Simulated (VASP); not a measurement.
# Tc3Mo (Pm-3m) in VASP: a series of runs, part 2 of 2

VASP 6.6.1.

## Step 3: Relaxation of cell and atoms, BLYP+D3(BJ)

Contents of INCAR:

```
SYSTEM = Tc3Mo
PREC = Accurate
ENCUT = 500
EDIFF = 1E-7
ISMEAR = 1
SIGMA = 0.1
LREAL = .FALSE.
LASPH = .TRUE.
NELM = 120
ALGO = Normal
ISIF = 3
LWAVE = .FALSE.
LCHARG = .FALSE.
GGA = B5
ALDAX = 1.0
AGGAX = 1.0
AGGAC = 1.0
ALDAC = 0.0
IVDW = 12
VDW_S6 = 1.0
VDW_S8 = 2.6996
VDW_A1 = 0.4298
VDW_A2 = 4.2359
IBRION = 2
NSW = 80
EDIFFG = -0.005
GGA_COMPAT = .FALSE.
NELMIN = 4
```

Contents of KPOINTS:

```
Automatic mesh
0
G
  7 7 7
  0 0 0
```

Contents of POSCAR:

```
Tc3Mo
1.0
    3.9143190000      0.0000000000      0.0000000000
    0.0000000000      3.9143190000      0.0000000000
    0.0000000000      0.0000000000      3.9143190000
Tc Mo
3 1
Direct
    0.0000000000      0.5000000000      0.5000000000
    0.5000000000      0.0000000000      0.5000000000
    0.5000000000      0.5000000000      0.0000000000
    0.0000000000      0.0000000000      0.0000000000
```

Potentials or basis: VASP PAW PBE potentials, release 64 (Tc_pv, Mo_sv).

Started as:

```console
> cat potpaw_PBE.64/Tc_pv/POTCAR potpaw_PBE.64/Mo_sv/POTCAR > POTCAR
> mpirun -np 1 vasp_std > vasp.out
```

OUTCAR:

```text
SYSTEM = Tc3Mo
   PREC = Accurate
   ENCUT = 500
   EDIFF = 1E-7
   ISMEAR = 1
   LREAL = .FALSE.
   LASPH = .TRUE.
   NELM = 120
   ISIF = 3
   GGA = B5
   IVDW = 12
   IBRION = 2
   NSW = 80
   EDIFFG = -0.005
   NELMIN = 4
 IVDW          = 12

 ion  position               nearest neighbor table
   1  0.000  0.500  0.500-   2 2.77   3 2.77   4 2.77   3 2.77   4 2.77   2 2.77   4 2.77   4 2.77
                             2 2.77   3 2.77   3 2.77   2 2.77
   2  0.500  0.000  0.500-   1 2.77   3 2.77   4 2.77   3 2.77   4 2.77   1 2.77   3 2.77   3 2.77
                             1 2.77   4 2.77   4 2.77   1 2.77
   3  0.500  0.500  0.000-   1 2.77   2 2.77   4 2.77   1 2.77   2 2.77   2 2.77   4 2.77   2 2.77
                             1 2.77   4 2.77   1 2.77   4 2.77
   4  0.000  0.000  0.000-   1 2.77   2 2.77   3 2.77   1 2.77   2 2.77   1 2.77   3 2.77   1 2.77
                             2 2.77   3 2.77   2 2.77   3 2.77

  LATTYP: Found a simple cubic cell.
 ALAT       =     3.9143190000

  Lattice vectors:

 A1 = (   3.9143190000,   0.0000000000,   0.0000000000)
 A2 = (   0.0000000000,   3.9143190000,   0.0000000000)
 A3 = (   0.0000000000,   0.0000000000,   3.9143190000)

Analysis of symmetry for initial positions (statically):
=====================================================================
 Subroutine PRICEL returns:
 Original cell was already a primitive cell.

 Routine SETGRP: Setting up the symmetry group for a
 simple cubic supercell.

 Subroutine GETGRP returns: Found 48 space group operations
 (whereof 48 operations were pure point group operations)
 out of a pool of 48 trial point group operations.

The static configuration has the point symmetry O_h .

Analysis of symmetry for dynamics (positions and initial velocities):
=====================================================================
 Subroutine PRICEL returns:
 Original cell was already a primitive cell.

 Routine SETGRP: Setting up the symmetry group for a
 simple cubic supercell.

 Subroutine GETGRP returns: Found 48 space group operations
 (whereof 48 operations were pure point group operations)
 out of a pool of 48 trial point group operations.

The dynamic configuration has the point symmetry O_h .

[... 97 lines left out ...]
   EDIFF  = 0.1E-06   stopping-criterion for ELM
   LREAL  =      F    real-space projection
   EDIFFG = -.5E-02   stopping-criterion for IOM
   NSW    =     80    number of steps for IOM
   IBRION =      2    ionic relax: 0-MD 1-quasi-New 2-CG
   NFREE  =      1    steps in history (QN), initial steepest desc. (CG)
   ISIF   =      3    stress and relaxation
   ISYM   =      2    0-nonsym 1-usesym 2-fastsym
   POTIM  = 0.5000    time-step for ionic-motion
   TEBEG  =    0.0;   TEEND  =   0.0 temperature during run
   PSTRESS=    0.0 pullay stress
   NELECT =      53.0000    total number of electrons
   NUPDOWN=      -1.0000    fix difference up-down
   EMIN   =  10.00;   EMAX   =-10.00  energy-range for DOS
   EFERMI =   0.00;   METHOD = LEGACY
   ISMEAR =     1;   SIGMA  =   0.10  broadening in eV -4-tet -1-fermi 0-gaus
   EFERMI_NEDOS =   21; number of points for ismear=-14 and -15
   IALGO  =     38    algorithm
   IMIX   =      4    mixing-type and parameters
     AMIX     =   0.40;   BMIX     =  1.00
     AMIX_MAG =   1.60;   BMIX_MAG =  1.00
  volume/ion in A,a.u.               =      14.99       101.18
  Fermi-wavevector in a.u.,A,eV,Ry     =   1.571004  2.968767 33.579899  2.468053
  Thomas-Fermi vector in A             =   2.672653
   LORBIT       =      0    0 simple, 1 ext, 2 COOP (PROOUT), +10 PAW based schemes
   GGA     = B5    functional components
   LHFCALC =     F    Hartree Fock is set to
   AEXX    =    0.0000 exact exchange contribution
   IVDW    =    12    specifies the selected vdW correction
   LEPSILON=     F    determine dielectric tensor
   LRPA    =     F    only Hartree local field effects (RPA)
 conjugate gradient relaxation of ions
 non-spin polarized calculation
 Methfessel and Paxton  Order N= 1 SIGMA  =   0.10
  energy-cutoff  :      500.00
  volume of cell :       59.97
 maximum number of plane-waves:      1532
 NGX is ok and might be reduce to    30
   NGX = 15   NGY = 15   NGZ = 15

--------------------------------------- Ionic step        1  -------------------------------------------

 number of electron      52.9999980 magnetization

 Free energy of the ion-electron system (eV)
  ---------------------------------------------------
  ext. energy  EPLUGINS =         0.00000000
  ---------------------------------------------------
  free energy    TOTEN  =       -35.84108271 eV

  energy without entropy =      -35.83772581  energy(sigma->0) =      -35.83996375

------------------------ aborting loop because EDIFF is reached ----------------------------------------

 Edisp (eV)   -6.00193

 E8    (eV) :    -4.5465
[... 117 lines left out ...]
--------------------------------------- Ionic step        4  -------------------------------------------

 number of electron      52.9999985 magnetization

 Free energy of the ion-electron system (eV)
  ---------------------------------------------------
  ext. energy  EPLUGINS =         0.00000000
  ---------------------------------------------------
  free energy    TOTEN  =       -35.70630196 eV

  energy without entropy =      -35.70230749  energy(sigma->0) =      -35.70497047

 E-fermi :  13.1616     XC(G=0): -13.0468

 val. band max:       13.1257647823   @ k =   0.4286   0.0000   0.0000
 cond. band min:      13.1736011542   @ k =   0.4286   0.2857   0.0000
 fundamental gap:      0.0478363719
 Fermi energy:        13.1615727573

 k-point     1 :       0.0000    0.0000    0.0000
  band No.  band energies     occupation
      1     -47.3445      2.00000
      2     -25.9072      2.00000
      3     -25.9072      2.00000
      4     -25.9072      2.00000
      5     -25.3513      2.00000
      6     -25.3513      2.00000
[... 704 lines left out ...]
  FREE ENERGIE OF THE ION-ELECTRON SYSTEM (eV)
  ---------------------------------------------------
  free  energy   TOTEN  =       -41.8816796012 eV

  energy  without entropy=      -41.8776851244  energy(sigma->0) =      -41.88034811

 reached required accuracy - stopping structural energy minimisation
```

OSZICAR:

```text
N       E                     dE             d eps       ncg     rms          rms(c)
DAV:   1     0.689006903564E+03    0.68901E+03   -0.30751E+04  1248   0.172E+03
DAV:   2    -0.106553575811E+02   -0.69966E+03   -0.68941E+03  1338   0.525E+02
DAV:   3    -0.379114618767E+02   -0.27256E+02   -0.26454E+02  1665   0.106E+02
[... 43 lines left out ...]
DAV:   3    -0.357063466789E+02   -0.42585E-05   -0.10110E-03  1531   0.133E-01    0.643E-02
DAV:   4    -0.357062948372E+02    0.51842E-04   -0.39531E-04  1619   0.928E-02    0.261E-02
DAV:   5    -0.357063015190E+02   -0.66818E-05   -0.12706E-05  1477   0.207E-02    0.350E-03
DAV:   6    -0.357063019691E+02   -0.45003E-06   -0.93537E-07  1431   0.526E-03    0.772E-04
DAV:   7    -0.357063019649E+02    0.41700E-08   -0.32036E-08   683   0.114E-03
   4 F= -.41881680E+02 E0= -.41880348E+02  d E =-.386650E-01
```

CONTCAR:

```text
Tc3Mo
   1.00000000000000
     3.8791583299864767    0.0000000000000000    0.0000000000000000
     0.0000000000000000    3.8791583299864767    0.0000000000000000
     0.0000000000000000   -0.0000000000000000    3.8791583299864767
  Tc              Mo
     3     1
Direct
     0.0000000000000000    0.5000000000000000    0.5000000000000000
     0.5000000000000000    0.0000000000000000    0.5000000000000000
     0.5000000000000000    0.5000000000000000    0.0000000000000000
     0.0000000000000000    0.0000000000000000    0.0000000000000000

  0.00000000E+00  0.00000000E+00  0.00000000E+00
  0.00000000E+00  0.00000000E+00  0.00000000E+00
  0.00000000E+00  0.00000000E+00  0.00000000E+00
  0.00000000E+00  0.00000000E+00  0.00000000E+00
```

Wall time 4 min (1 thread of Intel Xeon 8481C, shared host); peak memory 0.2 GiB.

Results:

* Free energy: -41.8817 eV
* Relaxed volume: 14.59 Å³/atom
* Relaxed cell: a = 3.879 Å, b = 3.879 Å, c = 3.879 Å, α = 90.00°, β = 90.00°, γ = 90.00°
* Space group after relaxing (to 0.1 Å): Pm-3m (No. 221)
* Energy gained by relaxing: 9.7 meV/atom
* Ionic steps: 4
* Pressure after relaxing: 0.0 GPa
* Band gap on the k mesh: zero (an odd number of electrons rules out a gap without spin polarisation)
* Dispersion energy per atom: -1.544 eV

Step by step:
```csv
step,energy change (eV),largest force (eV/Å),pressure (GPa),volume (Å³)
1,0.0000,0.0000,-7.54,59.97
2,0.2940,0.0000,26.38,54.06
3,-0.0386,0.0000,-0.25,58.42
4,-0.0387,0.0000,-0.03,58.37
```

Final structure:
```yaml
crystal:
  lattice:
    - [3.87916, 0.00000, 0.00000]
    - [0.00000, 3.87916, 0.00000]
    - [0.00000, 0.00000, 3.87916]
  atoms:
    - { symbol: Tc, position: [0.00000, 0.50000, 0.50000] }
    - { symbol: Tc, position: [0.50000, 0.00000, 0.50000] }
    - { symbol: Tc, position: [0.50000, 0.50000, 0.00000] }
    - { symbol: Mo, position: [0.00000, 0.00000, 0.00000] }
```

Caveat: the dispersion term is far too large for a dense solid, which distorts pressure and volume; the PAW data sets were made with another functional, which shifts forces and pressure a little.

## Step 4: Single point, PBEsol

This run uses another cell than the first one, of 14.43 Å³/atom.

Contents of INCAR:

```
ALGO = Normal
EDIFF = 1E-6
ENCUT = 500
GGA = PS
GGA_COMPAT = F
ISIF = 2
ISMEAR = 1
LASPH = T
LCHARG = F
LREAL = F
LWAVE = F
NBANDS = 34
NELM = 120
PREC = Accurate
SIGMA = 0.1
```

Contents of KPOINTS:

```
k-points
0
Gamma
  7 7 7
```

Contents of POSCAR:

```
Tc3Mo
1.0
    3.8646729036      0.0000000000      0.0000000000
    0.0000000000      3.8646729036      0.0000000000
    0.0000000000      0.0000000000      3.8646729036
Tc Mo
3 1
Direct
    0.0000000000      0.5000000000      0.5000000000
    0.5000000000      0.0000000000      0.5000000000
    0.5000000000      0.5000000000      0.0000000000
    0.0000000000      0.0000000000      0.0000000000
```

Started as:

```console
> cat potpaw_PBE.64/Tc_pv/POTCAR potpaw_PBE.64/Mo_sv/POTCAR > POTCAR
> mpirun -np 1 vasp_std > vasp.out
```

Run time: 46 s. Hardware: 1 thread of Intel Xeon 8481C, shared host; peak memory 0.17 GiB.

The run converged. Its results:

| Quantity | Value |
| --- | --- |
| Free energy | -45.0648 eV |
| Pressure | -0.5 GPa |
| Band gap on the k mesh | zero (an odd number of electrons rules out a gap without spin polarisation) |

Levels at points of the mesh, in eV from the Fermi level:
| k point | band 23 | band 24 | band 25 | band 26 | band 27 | band 28 | band 29 | band 30 |
| --- | --- | --- | --- | --- | --- | --- | --- | --- |
| (0.00, 0.00, 0.00) | -1.51 | 1.17 | 1.17 | 2.96 | 3.55 | 3.55 | 3.59 | 3.59 |

Caveat: the PAW data sets were made with another functional, which shifts forces and pressure a little.

## Step 5: The runs side by side

| task | level | cell | gap on the mesh (eV) | pressure (GPa) | relaxed volume (Å³/atom) |
| --- | --- | --- | --- | --- | --- |
| relaxation of cell and atoms | PBEsol+D3(BJ) | relaxed from a = 3.914 Å, 4 atoms | none | 0.0 | 14.08 |
| relaxation of cell and atoms | BLYP+D3(BJ) | relaxed from a = 3.914 Å, 4 atoms | none | 0.0 | 14.59 |
| single point | PBEsol | a = 3.865 Å, 4 atoms | none | -0.5 | - |

Alike in all rows: potentials or basis VASP PAW PBE potentials, release 64 (Tc_pv, Mo_sv); no spin polarisation; k mesh 7 × 7 × 7; cutoff (eV) 500; smearing methfessel-paxton 0.1 eV.

Caveats: the PAW data sets were made with another functional, which shifts forces and pressure a little; the dispersion term is far too large for a dense solid, which distorts pressure and volume (at least some runs).

Total energies depend on the potentials used, so only differences within one code and one set of settings carry meaning.

The gap in the log of VASP goes by the Fermi energy; the results here count the filled bands.